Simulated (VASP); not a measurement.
# ScCuO2 (P1) in VASP: notebook

Runs on ScCuO2. Level: r2SCAN. Tasks: single point.

All numbers are computed with VASP 6.6.1; they aren't measurements. Logs are shortened: lines on timing, memory, paths and dates and some standing lists are left out, and cuts for length are marked.

### 1 The cell of the first run

The typed cell holds 4 atoms: a = 5.973 Å, b = 5.973 Å, c = 5.973 Å, α = 31.23°, β = 31.23°, γ = 31.23°.

### 2 Single point, r2SCAN

Contents of POSCAR:

```
ScCuO2
1.0
    1.6079303947      0.9283390462      5.6768667407
   -1.6079303947      0.9283390462      5.6768667407
    0.0000000000     -1.8566780925      5.6768667407
Sc Cu O
1 1 2
Direct
    0.4973172922      0.4972743799      0.5067164243
    0.0069826837     -0.0043548717     -0.0028478278
    0.0977629035      0.1119021972      0.1103434679
    0.8846011467      0.9025664766      0.8927258276
```

Contents of INCAR.step1:

```
SYSTEM = ScCuO2
  PREC = Accurate
  ENCUT = 520
  ISMEAR = -1
  SIGMA = 0.02
  LREAL = .FALSE.
  LASPH = .TRUE.
  NELM = 100
  NBANDS = 25
  GGA = PE
  ALGO = Normal
  EDIFF = 1E-4
  LWAVE = .TRUE.
  LCHARG = .FALSE.
```

Contents of INCAR.step2:

```
SYSTEM = ScCuO2
  PREC = Accurate
  ENCUT = 520
  EDIFF = 1E-6
  ISMEAR = -1
  SIGMA = 0.02
  LREAL = .FALSE.
  LASPH = .TRUE.
  NELM = 100
  ALGO = Normal
  ISIF = 2
  LWAVE = .FALSE.
  LCHARG = .FALSE.
  METAGGA = R2SCAN
  LMIXTAU = .TRUE.
  NBANDS = 25
  ISTART = 1
```

Contents of KPOINTS:

```
Automatic mesh
0
G
  6 6 6
  0 0 0
```

Potentials or basis: VASP PAW PBE potentials, release 64 (Sc_sv, Cu, O).

The run is started by

```sh
> cat potpaw_PBE.64/Sc_sv/POTCAR potpaw_PBE.64/Cu/POTCAR potpaw_PBE.64/O/POTCAR > POTCAR
> cp INCAR.step1 INCAR
> mpirun -np 1 vasp_std > vasp.out
> cp INCAR.step2 INCAR
> mpirun -np 1 vasp_std > vasp.out
```

OUTCAR:

```text
SYSTEM = ScCuO2
   PREC = Accurate
   ENCUT = 520
   EDIFF = 1E-6
   ISMEAR = -1
   LREAL = .FALSE.
   LASPH = .TRUE.
   NELM = 100
   ISIF = 2
   METAGGA = R2SCAN
   ISTART = 1

 ion  position               nearest neighbor table
   1  0.497  0.497  0.507-   4 2.09   3 2.11   3 2.12   4 2.13   4 2.13   3 2.14
   2  0.007  0.996  0.997-   4 1.82   3 1.82
   3  0.098  0.112  0.110-   2 1.82   1 2.11   1 2.12   1 2.14
   4  0.885  0.903  0.893-   2 1.82   1 2.09   1 2.13   1 2.13

  LATTYP: Found a trigonal (rhomboedric) cell.
 ALAT       =     5.9727773716
 COS(alpha) =     0.8550521324

  Lattice vectors:

 A1 = (   1.6079303947,   0.9283390462,   5.6768667407)
 A2 = (  -1.6079303947,   0.9283390462,   5.6768667407)
 A3 = (   0.0000000000,  -1.8566780925,   5.6768667407)

Analysis of symmetry for initial positions (statically):
=====================================================================
 Subroutine PRICEL returns:
 Original cell was already a primitive cell.

 Routine SETGRP: Setting up the symmetry group for a
 trigonal (rhombohedral) supercell.

 Subroutine GETGRP returns: Found  1 space group operations
 (whereof  1 operations were pure point group operations)
 out of a pool of 12 trial point group operations.

The static configuration has the point symmetry C_1 .

Analysis of symmetry for dynamics (positions and initial velocities):
=====================================================================
 Subroutine PRICEL returns:
 Original cell was already a primitive cell.

 Routine SETGRP: Setting up the symmetry group for a
 trigonal (rhombohedral) supercell.

 Subroutine GETGRP returns: Found  1 space group operations
 (whereof  1 operations were pure point group operations)
 out of a pool of 12 trial point group operations.

The dynamic configuration has the point symmetry C_1 .

 Subroutine INISYM returns: Found  1 space group operations
 (whereof  1 operations are pure point group operations),
 and found     1 'primitive' translations

----------------------------------------------------------------------------------------

                                     Primitive cell

  volume of cell :      50.8433

  direct lattice vectors                    reciprocal lattice vectors
     1.607930395  0.928339046  5.676866741     0.310958734  0.179532109  0.058717837
    -1.607930395  0.928339046  5.676866741    -0.310958734  0.179532109  0.058717837
[... 89 lines left out ...]
   EDIFF  = 0.1E-05   stopping-criterion for ELM
   LREAL  =      F    real-space projection
   EDIFFG = 0.1E-04   stopping-criterion for IOM
   NSW    =      0    number of steps for IOM
   IBRION =     -1    ionic relax: 0-MD 1-quasi-New 2-CG
   NFREE  =      0    steps in history (QN), initial steepest desc. (CG)
   ISIF   =      2    stress and relaxation
   ISYM   =      2    0-nonsym 1-usesym 2-fastsym
   POTIM  = 0.5000    time-step for ionic-motion
   TEBEG  =    0.0;   TEEND  =   0.0 temperature during run
   PSTRESS=    0.0 pullay stress
   NELECT =      34.0000    total number of electrons
   NUPDOWN=      -1.0000    fix difference up-down
   EMIN   =  10.00;   EMAX   =-10.00  energy-range for DOS
   EFERMI =   0.00;   METHOD = LEGACY
   ISMEAR =    -1;   SIGMA  =   0.02  broadening in eV -4-tet -1-fermi 0-gaus
   EFERMI_NEDOS =   21; number of points for ismear=-14 and -15
   IALGO  =     38    algorithm
   IMIX   =      4    mixing-type and parameters
     AMIX     =   0.40;   BMIX     =  1.00
     AMIX_MAG =   1.60;   BMIX_MAG =  1.00
  volume/ion in A,a.u.               =      12.71        85.78
  Fermi-wavevector in a.u.,A,eV,Ry     =   1.431605  2.705341 27.885043  2.049493
  Thomas-Fermi vector in A             =   2.551323
   LORBIT       =      0    0 simple, 1 ext, 2 COOP (PROOUT), +10 PAW based schemes
   METAGGA = R2SCAN    functional components
   LHFCALC =     F    Hartree Fock is set to
   AEXX    =    0.0000 exact exchange contribution
   IVDW    =     0    specifies the selected vdW correction
   LEPSILON=     F    determine dielectric tensor
   LRPA    =     F    only Hartree local field effects (RPA)
 non-spin polarized calculation
  energy-cutoff  :      520.00
  volume of cell :       50.84
 maximum number of plane-waves:      1388
 NGX is ok and might be reduce to    48
   NGX = 23   NGY = 23   NGZ = 23

 number of electron      33.9999999 magnetization

 Free energy of the ion-electron system (eV)
  ---------------------------------------------------
  ext. energy  EPLUGINS =         0.00000000
  ---------------------------------------------------
  free energy    TOTEN  =       -44.51744545 eV

  energy without entropy =      -44.51744545  energy(sigma->0) =      -44.51744545

 E-fermi :   4.2128     XC(G=0): -11.3807

 val. band max:        3.6685908442   @ k =   0.0000   0.0000   0.5000
 cond. band min:       6.1520256786   @ k =   0.0000   0.5000   0.0000
 fundamental gap:      2.4834348343
 Fermi energy:         4.2128225936

 k-point     1 :       0.0000    0.0000    0.0000
  band No.  band energies     occupation
      1     -47.1177      2.00000
      2     -24.9647      2.00000
      3     -24.5842      2.00000
      4     -24.5834      2.00000
      5     -16.2411      2.00000
      6     -14.9459      2.00000
[... 661 lines left out ...]
     24      11.5250      0.00000
     25      13.5512      0.00000

 [... further k-points ...]

------------------------ aborting loop because EDIFF is reached ----------------------------------------

  FORCE on cell =-STRESS in cart. coord.  units (eV):
  Direction    XX          YY          ZZ          XY          YZ          ZX
  --------------------------------------------------------------------------------------
  -------------------------------------------------------------------------------------
  Total        0.3539366      0.2733620      0.8183205     -0.0356419     -0.1201737      0.0763634
  in kB       11.1532712      8.6142008     25.7869622     -1.1231512     -3.7869203      2.4063681
  external PRESSURE =      15.1848114 kB  Pullay stress =       0.0000000 kB

 VOLUME and BASIS-vectors are now :
 -----------------------------------------------------------------------------
  energy-cutoff  :      520.00
  volume of cell :       50.84
      direct lattice vectors                 reciprocal lattice vectors
     1.607930395  0.928339046  5.676866741     0.310958734  0.179532109  0.058717837
    -1.607930395  0.928339046  5.676866741    -0.310958734  0.179532109  0.058717837
     0.000000000 -1.856678092  5.676866741     0.000000000 -0.359064218  0.058717837

 POSITION                                       TOTAL-FORCE (eV/Angst)
 -----------------------------------------------------------------------------------
      0.00007     -0.01749      8.52273        -0.211712      0.108041     -0.132106
     -1.58970     -0.92061     11.35248        -0.111434     -0.031553      0.058581
     -0.02274     -0.01023      1.81665         0.124150      0.020980      0.174361
     -0.02889      0.00159     15.21340         0.198996     -0.097468     -0.100835
 -----------------------------------------------------------------------------------
    total drift:                                0.000082      0.000003     -0.003724

  FREE ENERGIE OF THE ION-ELECTRON SYSTEM (eV)
  ---------------------------------------------------
  free  energy   TOTEN  =       -44.5174454548 eV

  energy  without entropy=      -44.5174454548  energy(sigma->0) =      -44.51744545
```

OUTCAR.step1:

```text
SYSTEM = ScCuO2
   PREC = Accurate
   ENCUT = 520
   ISMEAR = -1
   LREAL = .FALSE.
   LASPH = .TRUE.
[... 901 lines left out ...]
     -1.58970     -0.92061     11.35248        -0.098399     -0.027956      0.057435
     -0.02274     -0.01023      1.81665         0.110787      0.020113      0.261299
     -0.02889      0.00159     15.21340         0.181415     -0.090955     -0.196878
 -----------------------------------------------------------------------------------
    total drift:                                0.000421      0.000112     -0.000297

  FREE ENERGIE OF THE ION-ELECTRON SYSTEM (eV)
  ---------------------------------------------------
  free  energy   TOTEN  =       -29.3620261189 eV

  energy  without entropy=      -29.3620261189  energy(sigma->0) =      -29.36202612
```

OSZICAR.step1:

```text
N       E                     dE             d eps       ncg     rms          rms(c)
DAV:   1     0.417246951036E+03    0.41725E+03   -0.16808E+04  5712   0.176E+03
DAV:   2     0.206512957119E+02   -0.39660E+03   -0.37866E+03  5617   0.467E+02
DAV:   3    -0.349065782767E+02   -0.55558E+02   -0.53393E+02  8383   0.180E+02
DAV:   4    -0.368560045532E+02   -0.19494E+01   -0.19379E+01  8333   0.349E+01
DAV:   5    -0.368750479764E+02   -0.19043E-01   -0.19031E-01  8549   0.362E+00    0.199E+01
DAV:   6    -0.313504050688E+02    0.55246E+01   -0.41705E+01  9477   0.108E+02    0.110E+01
DAV:   7    -0.293762706815E+02    0.19741E+01   -0.89768E+00  6527   0.105E+02    0.509E+00
DAV:   8    -0.293960523510E+02   -0.19782E-01   -0.15795E+00  8465   0.124E+01    0.288E+00
DAV:   9    -0.293725222956E+02    0.23530E-01   -0.17031E-01  8569   0.637E+00    0.901E-01
DAV:  10    -0.293615733892E+02    0.10949E-01   -0.46760E-02  7209   0.471E+00    0.241E-01
DAV:  11    -0.293621022340E+02   -0.52884E-03   -0.53570E-03  9507   0.121E+00    0.123E-01
DAV:  12    -0.293620261189E+02    0.76115E-04   -0.67448E-04  8436   0.370E-01
   1 F= -.29362026E+02 E0= -.29362026E+02  d E =-.108207E-11
```

Wall time 12 min (1 thread of Intel Xeon Platinum 8559C (Emerald Rapids), shared host); peak memory 0.44 GiB.

What came out:

* Free energy: -44.5174 eV
* Pressure: 1.5 GPa
* Largest force: 0.272 eV/Å
* Band gap on the k mesh: 2.48 eV, indirect (the least direct gap lies 2.9 meV higher)

Forces on the atoms (eV/Å):
```
Sc  -0.212  0.108 -0.132
Cu  -0.111 -0.032  0.059
O    0.124  0.021  0.174
O    0.199 -0.097 -0.101
```

Levels at points of the mesh, in eV from the valence-band top:
| k point | band 14 | band 15 | band 16 | band 17 | band 18 | band 19 | band 20 | band 21 |
| --- | --- | --- | --- | --- | --- | --- | --- | --- |
| (0.00, 0.00, 0.00) | -1.40 | -1.40 | -1.02 | -1.01 | 2.86 | 3.72 | 3.74 | 4.62 |
| (0.50, 0.00, 0.00) | -0.97 | -0.70 | -0.63 | 0.00 | 2.50 | 4.03 | 4.87 | 5.18 |
| (0.00, 0.50, 0.00) | -0.97 | -0.70 | -0.63 | 0.00 | 2.48 | 4.02 | 4.88 | 5.18 |
| (0.00, 0.00, 0.50) | -0.97 | -0.71 | -0.63 | 0.00 | 2.52 | 4.04 | 4.87 | 5.18 |
| (0.50, 0.50, 0.00) | -1.06 | -0.97 | -0.86 | -0.13 | 3.40 | 3.78 | 4.44 | 4.88 |
| (0.50, 0.00, 0.50) | -1.07 | -0.97 | -0.86 | -0.13 | 3.37 | 3.79 | 4.43 | 4.88 |
| (0.00, 0.50, 0.50) | -1.06 | -0.97 | -0.86 | -0.13 | 3.39 | 3.79 | 4.43 | 4.88 |
| (0.50, 0.50, 0.50) | -1.40 | -1.40 | -0.38 | -0.38 | 3.69 | 3.71 | 4.19 | 4.34 |

Caveat: the PAW data sets were made with another functional, which shifts forces and pressure a little.

(Continued in part 2 of 2.)
